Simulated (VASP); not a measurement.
# NbB2 (e600) (P6/mmm) in VASP: single point with PBEsol

Aim: the single point of NbB2 (e600) with PBEsol.

Everything below comes from runs of VASP 6.6.1. Logs are shortened: lines on timing, memory, paths and dates and some standing lists are left out, and cuts for length are marked.

### Step 1. The cell of the first run

The structure is hexagonal, space group P6/mmm (No. 191). Conventional cell: a = 3.094 Å, b = 3.094 Å, c = 3.292 Å, α = 90.00°, β = 90.00°, γ = 120.00°. Within 3.2 Å of Nb (site symmetry 6/mmm) lie 12 B at 2.43 Å and 6 Nb at 3.09 Å. Within 2.4 Å of B (site symmetry -6m2) lie 3 B at 1.79 Å.

### Step 2. Single point, PBEsol

File INCAR:

```
SYSTEM = NbB2
PREC     = Accurate       ! precision mode
ENCUT    = 500            ! plane-wave cutoff, eV
EDIFF    = 1E-6           ! SCF threshold, eV
ISMEAR   = 0              ! smearing method
SIGMA    = 0.1            ! smearing width, eV
LREAL    = .False.        ! projectors in reciprocal space
LASPH    = .True.         ! aspherical terms in the spheres
NELM     = 120            ! most SCF steps
ALGO     = Normal         ! electronic algorithm
ISIF     = 2              ! what is computed and relaxed
LWAVE    = .False.        ! write WAVECAR
LCHARG   = .False.        ! write CHGCAR
GGA      = PS             ! functional
NBANDS   = 16             ! bands
GGA_COMPAT= .False.
```

File KPOINTS:

```
regular mesh
0
Gamma
  15 15 12
  0 0 0
```

File POSCAR:

```
NbB2
1.0
    3.0942728325      0.0000000000      0.0000000000
   -1.5471364162      2.6797188791      0.0000000000
    0.0000000000      0.0000000000      3.2916238431
Nb B
1 2
Direct
    0.0000000000      0.0000000000      0.0000000000
    0.3333333333      0.6666666667      0.5000000000
    0.6666666667      0.3333333333      0.5000000000
```

Potentials or basis: VASP PAW PBE potentials, release 64 (Nb_sv, B).

The run is started by

```sh
$ cat potpaw_PBE.64/Nb_sv/POTCAR potpaw_PBE.64/B/POTCAR > POTCAR
$ mpirun -np 1 vasp_std > vasp.out
```

OUTCAR:

```text
SYSTEM = NbB2
   PREC = Accurate
   ENCUT = 500
   EDIFF = 1E-6
   ISMEAR = 0
   LREAL = .False.
   LASPH = .True.
   NELM = 120
   ISIF = 2
   GGA = PS

 ion  position               nearest neighbor table
   1  0.000  0.000  0.000-   2 2.43   3 2.43   2 2.43   3 2.43   2 2.43   2 2.43   3 2.43   3 2.43
                             3 2.43   3 2.43   2 2.43   2 2.43
   2  0.333  0.667  0.500-   3 1.79   3 1.79   3 1.79   1 2.43   1 2.43   1 2.43   1 2.43   1 2.43
                             1 2.43
   3  0.667  0.333  0.500-   2 1.79   2 1.79   2 1.79   1 2.43   1 2.43   1 2.43   1 2.43   1 2.43
                             1 2.43

  LATTYP: Found a hexagonal cell.
 ALAT       =     3.0942728325
 C/A-ratio  =     1.0637794472

  Lattice vectors:

 A1 = (   3.0942728325,   0.0000000000,   0.0000000000)
 A2 = (  -1.5471364162,   2.6797188791,   0.0000000000)
 A3 = (   0.0000000000,   0.0000000000,   3.2916238431)

Analysis of symmetry for initial positions (statically):
=====================================================================
 Subroutine PRICEL returns:
 Original cell was already a primitive cell.

 Routine SETGRP: Setting up the symmetry group for a
 hexagonal supercell.

 Subroutine GETGRP returns: Found 24 space group operations
 (whereof 24 operations were pure point group operations)
 out of a pool of 24 trial point group operations.

The static configuration has the point symmetry D_6h.

Analysis of symmetry for dynamics (positions and initial velocities):
=====================================================================
 Subroutine PRICEL returns:
 Original cell was already a primitive cell.

 Routine SETGRP: Setting up the symmetry group for a
 hexagonal supercell.

 Subroutine GETGRP returns: Found 24 space group operations
 (whereof 24 operations were pure point group operations)
 out of a pool of 24 trial point group operations.

The dynamic configuration has the point symmetry D_6h.

 Subroutine INISYM returns: Found 24 space group operations
 (whereof 24 operations are pure point group operations),
 and found     1 'primitive' translations

----------------------------------------------------------------------------------------

                                     Primitive cell

  volume of cell :      27.2934

  direct lattice vectors                    reciprocal lattice vectors
     3.094272833  0.000000000  0.000000000     0.323177707  0.186586736  0.000000000
    -1.547136416  2.679718879  0.000000000     0.000000000  0.373173473  0.000000000
     0.000000000  0.000000000  3.291623843     0.000000000  0.000000000  0.303801421

  length of vectors
     3.094272833  3.094272832  3.291623843     0.373173473  0.373173473  0.303801421

  position of ions in fractional coordinates (direct lattice)
     0.000000000  0.000000000  0.000000000
     0.333333333  0.666666667  0.500000000
     0.666666667  0.333333333  0.500000000

  ion indices of the primitive-cell ions
   primitive index   ion index
                 1           1
                 2           2
                 3           3

----------------------------------------------------------------------------------------

 KPOINTS: regular mesh

Automatic generation of k-mesh.
 Grid dimensions read from file:
 generate k-points for:   15   15   12

 Generating k-lattice:

  Cartesian coordinates                     Fractional coordinates (reciprocal lattice)
     0.021545180  0.012439116  0.000000000     0.066666667  0.000000000  0.000000000
     0.000000000  0.024878232  0.000000000     0.000000000  0.066666667  0.000000000
     0.000000000  0.000000000  0.025316785     0.000000000  0.000000000  0.083333333

  Length of vectors
     0.024878232  0.024878232  0.025316785

  Shift w.r.t. Gamma in fractional coordinates (k-lattice)
     0.000000000  0.000000000  0.000000000

 Subroutine IBZKPT returns following result:
 ===========================================

 Found    189 irreducible k-points:

 Following reciprocal coordinates:
            Coordinates               Weight
  0.000000  0.000000  0.000000      1.000000
  0.066667 -0.000000  0.000000      6.000000
  0.133333 -0.000000  0.000000      6.000000
  0.200000 -0.000000  0.000000      6.000000
  0.266667 -0.000000  0.000000      6.000000
  0.333333 -0.000000  0.000000      6.000000
[... 16 lines left out ...]
  0.333333  0.200000  0.000000     12.000000
  0.400000  0.200000  0.000000      6.000000
 [... further k-points ...]
   k-points           NKPTS =    189   k-points in BZ     NKDIM =    189   number of bands    NBANDS=     16
   number of dos      NEDOS =    301   number of ions     NIONS =      3
   total plane-waves  NPLWV =  13824
   dimension x,y,z NGX =    24 NGY =   24 NGZ =   24
   dimension x,y,z NGXF=    48 NGYF=   48 NGZF=   48
   ions per type =               1   2
   NGX,Y,Z   is equivalent  to a cutoff of  12.89, 12.89, 12.12 a.u.
   NGXF,Y,Z  is equivalent  to a cutoff of  25.79, 25.79, 24.24 a.u.
 SYSTEM =  NbB2
   PREC   = accura    normal or accurate (medium, high low for compatibility)
   ISTART =      0    job   : 0-new  1-cont  2-samecut
   ICHARG =      2    charge: 1-file 2-atom 10-const
   ISPIN  =      1    spin polarized calculation?
   LNONCOLLINEAR =      F non collinear calculations
   LSORBIT =      F    spin-orbit coupling
   LASPH  =      T    aspherical Exc in radial PAW
   ENCUT  =  500.0 eV  36.75 Ry    6.06 a.u.   5.64  5.64  6.00*2*pi/ulx,y,z
   NELM   =    120;   NELMIN=  2; NELMDL= -5     # of ELM steps
   EDIFF  = 0.1E-05   stopping-criterion for ELM
   LREAL  =      F    real-space projection
   EDIFFG = 0.1E-04   stopping-criterion for IOM
   NSW    =      0    number of steps for IOM
   IBRION =     -1    ionic relax: 0-MD 1-quasi-New 2-CG
   NFREE  =      0    steps in history (QN), initial steepest desc. (CG)
   ISIF   =      2    stress and relaxation
   ISYM   =      2    0-nonsym 1-usesym 2-fastsym
   POTIM  = 0.5000    time-step for ionic-motion
   TEBEG  =    0.0;   TEEND  =   0.0 temperature during run
   PSTRESS=    0.0 pullay stress
   NELECT =      19.0000    total number of electrons
   NUPDOWN=      -1.0000    fix difference up-down
   EMIN   =  10.00;   EMAX   =-10.00  energy-range for DOS
   EFERMI =   0.00;   METHOD = LEGACY
   ISMEAR =     0;   SIGMA  =   0.10  broadening in eV -4-tet -1-fermi 0-gaus
   EFERMI_NEDOS =   21; number of points for ismear=-14 and -15
   IALGO  =     38    algorithm
   IMIX   =      4    mixing-type and parameters
     AMIX     =   0.40;   BMIX     =  1.00
     AMIX_MAG =   1.60;   BMIX_MAG =  1.00
  volume/ion in A,a.u.               =       9.10        61.40
  Fermi-wavevector in a.u.,A,eV,Ry     =   1.450908  2.741819 28.642106  2.105135
  Thomas-Fermi vector in A             =   2.568466
   LORBIT       =      0    0 simple, 1 ext, 2 COOP (PROOUT), +10 PAW based schemes
   GGA     = PS    functional components
   LHFCALC =     F    Hartree Fock is set to
   AEXX    =    0.0000 exact exchange contribution
   IVDW    =     0    specifies the selected vdW correction
   LEPSILON=     F    determine dielectric tensor
   LRPA    =     F    only Hartree local field effects (RPA)
 non-spin polarized calculation
 Gauss-broadening in eV      SIGMA  =   0.10
  energy-cutoff  :      500.00
  volume of cell :       27.29
 maximum number of plane-waves:       721
 NGX is ok and might be reduce to    24
   NGX = 11   NGY = 11   NGZ = 13

 number of electron      19.0000000 magnetization

 Free energy of the ion-electron system (eV)
  ---------------------------------------------------
  ext. energy  EPLUGINS =         0.00000000
  ---------------------------------------------------
  free energy    TOTEN  =       -27.40798029 eV

  energy without entropy =      -27.40349362  energy(sigma->0) =      -27.40573695

 E-fermi :  12.6494     XC(G=0): -13.2389

 val. band max:       12.6279008690   @ k =   0.2667   0.2000   0.2500
 cond. band min:      12.6531887040   @ k =   0.3333   0.0667   0.1667
 fundamental gap:      0.0252878350
 Fermi energy:        12.6493757666

 k-point     1 :       0.0000    0.0000    0.0000
  band No.  band energies     occupation
      1     -42.9970      2.00000
      2     -19.2076      2.00000
      3     -18.7548      2.00000
      4     -18.7548      2.00000
      5      -1.7199      2.00000
      6       8.2331      2.00000
[... 8 lines left out ...]
     15      16.9018      0.00000
     16      16.9845      0.00000

 k-point     2 :       0.0667   -0.0000    0.0000
  band No.  band energies     occupation
      1     -42.9931      2.00000
      2     -19.2018      2.00000
      3     -18.7901      2.00000
      4     -18.7627      2.00000
      5      -1.6272      2.00000
      6       7.9982      2.00000
[... 8 lines left out ...]
     15      17.4560      0.00000
     16      17.6431      0.00000

 k-point     3 :       0.1333   -0.0000    0.0000
  band No.  band energies     occupation
      1     -42.9818      2.00000
      2     -19.1855      2.00000
      3     -18.8889      2.00000
      4     -18.7849      2.00000
      5      -1.3557      2.00000
      6       7.3884      2.00000
[... 8 lines left out ...]
     15      18.3119      0.00000
     16      18.9160      0.00000

 k-point     4 :       0.2000   -0.0000    0.0000
  band No.  band energies     occupation
      1     -42.9652      2.00000
      2     -19.1615      2.00000
      3     -19.0319      2.00000
      4     -18.8175      2.00000
      5      -0.9235      2.00000
      6       6.5761      2.00000
[... 8 lines left out ...]
     15      18.8473      0.00000
     16      19.6771      0.00000
[... 324 lines left out ...]
 k-point    22 :       0.2667    0.2000    0.0000
  band No.  band energies     occupation
      1     -42.9096      2.00000
      2     -19.3779      2.00000
      3     -19.0809      2.00000
      4     -19.0402      2.00000
      5       1.2152      2.00000
      6       4.4857      2.00000
[... 8 lines left out ...]
     15      20.1024      0.00000
     16      22.1740      0.00000

 k-point    23 :       0.3333    0.2000    0.0000
  band No.  band energies     occupation
      1     -42.9003      2.00000
      2     -19.4215      2.00000
      3     -19.0891      2.00000
      4     -19.0675      2.00000
      5       2.0082      2.00000
      6       3.7372      2.00000
[... 8 lines left out ...]
     15      20.7151      0.00000
     16      22.0842      0.00000

 k-point    24 :       0.4000    0.2000    0.0000
  band No.  band energies     occupation
      1     -42.8971      2.00000
      2     -19.4361      2.00000
      3     -19.1070      2.00000
      4     -19.0627      2.00000
      5       2.7011      2.00000
      6       3.0493      2.00000
[... 8 lines left out ...]
     15      21.1831      0.00000
     16      21.8648      0.00000

 [... further k-points ...]
[... 5 lines left out ...]
  --------------------------------------------------------------------------------------
  -------------------------------------------------------------------------------------
  Total       -0.0097898     -0.0097898     -0.0576233     -0.0000000     -0.0000000     -0.0000000
  in kB       -0.5746809     -0.5746809     -3.3826024     -0.0000000     -0.0000000     -0.0000000
  external PRESSURE =      -1.5106547 kB  Pullay stress =       0.0000000 kB

 VOLUME and BASIS-vectors are now :
 -----------------------------------------------------------------------------
  energy-cutoff  :      500.00
  volume of cell :       27.29
      direct lattice vectors                 reciprocal lattice vectors
     3.094272833  0.000000000  0.000000000     0.323177707  0.186586736  0.000000000
    -1.547136416  2.679718879  0.000000000     0.000000000  0.373173473  0.000000000
     0.000000000  0.000000000  3.291623843     0.000000000  0.000000000  0.303801421

 POSITION                                       TOTAL-FORCE (eV/Angst)
 -----------------------------------------------------------------------------------
      0.00000      0.00000      0.00000         0.000000      0.000000      0.000000
     -0.00000      1.78648      1.64581        -0.000000     -0.000000     -0.000000
      1.54714      0.89324      1.64581         0.000000      0.000000      0.000000
 -----------------------------------------------------------------------------------
    total drift:                               -0.000000      0.000000      0.000000

  FREE ENERGIE OF THE ION-ELECTRON SYSTEM (eV)
  ---------------------------------------------------
  free  energy   TOTEN  =       -27.4079802863 eV

  energy  without entropy=      -27.4034936229  energy(sigma->0) =      -27.40573695
```

It took 94 s on 1 thread of AMD EPYC 7R43 (Zen 3), shared host; peak memory 0.16 GiB.

Results:

- Free energy: -27.4080 eV
- Pressure: -0.2 GPa

Stress tensor (GPa, compression positive):
```
-0.06  0.00  0.00
 0.00 -0.06  0.00
 0.00  0.00 -0.34
```

Caveat: the PAW data sets were made with another functional, which shifts forces and pressure a little.
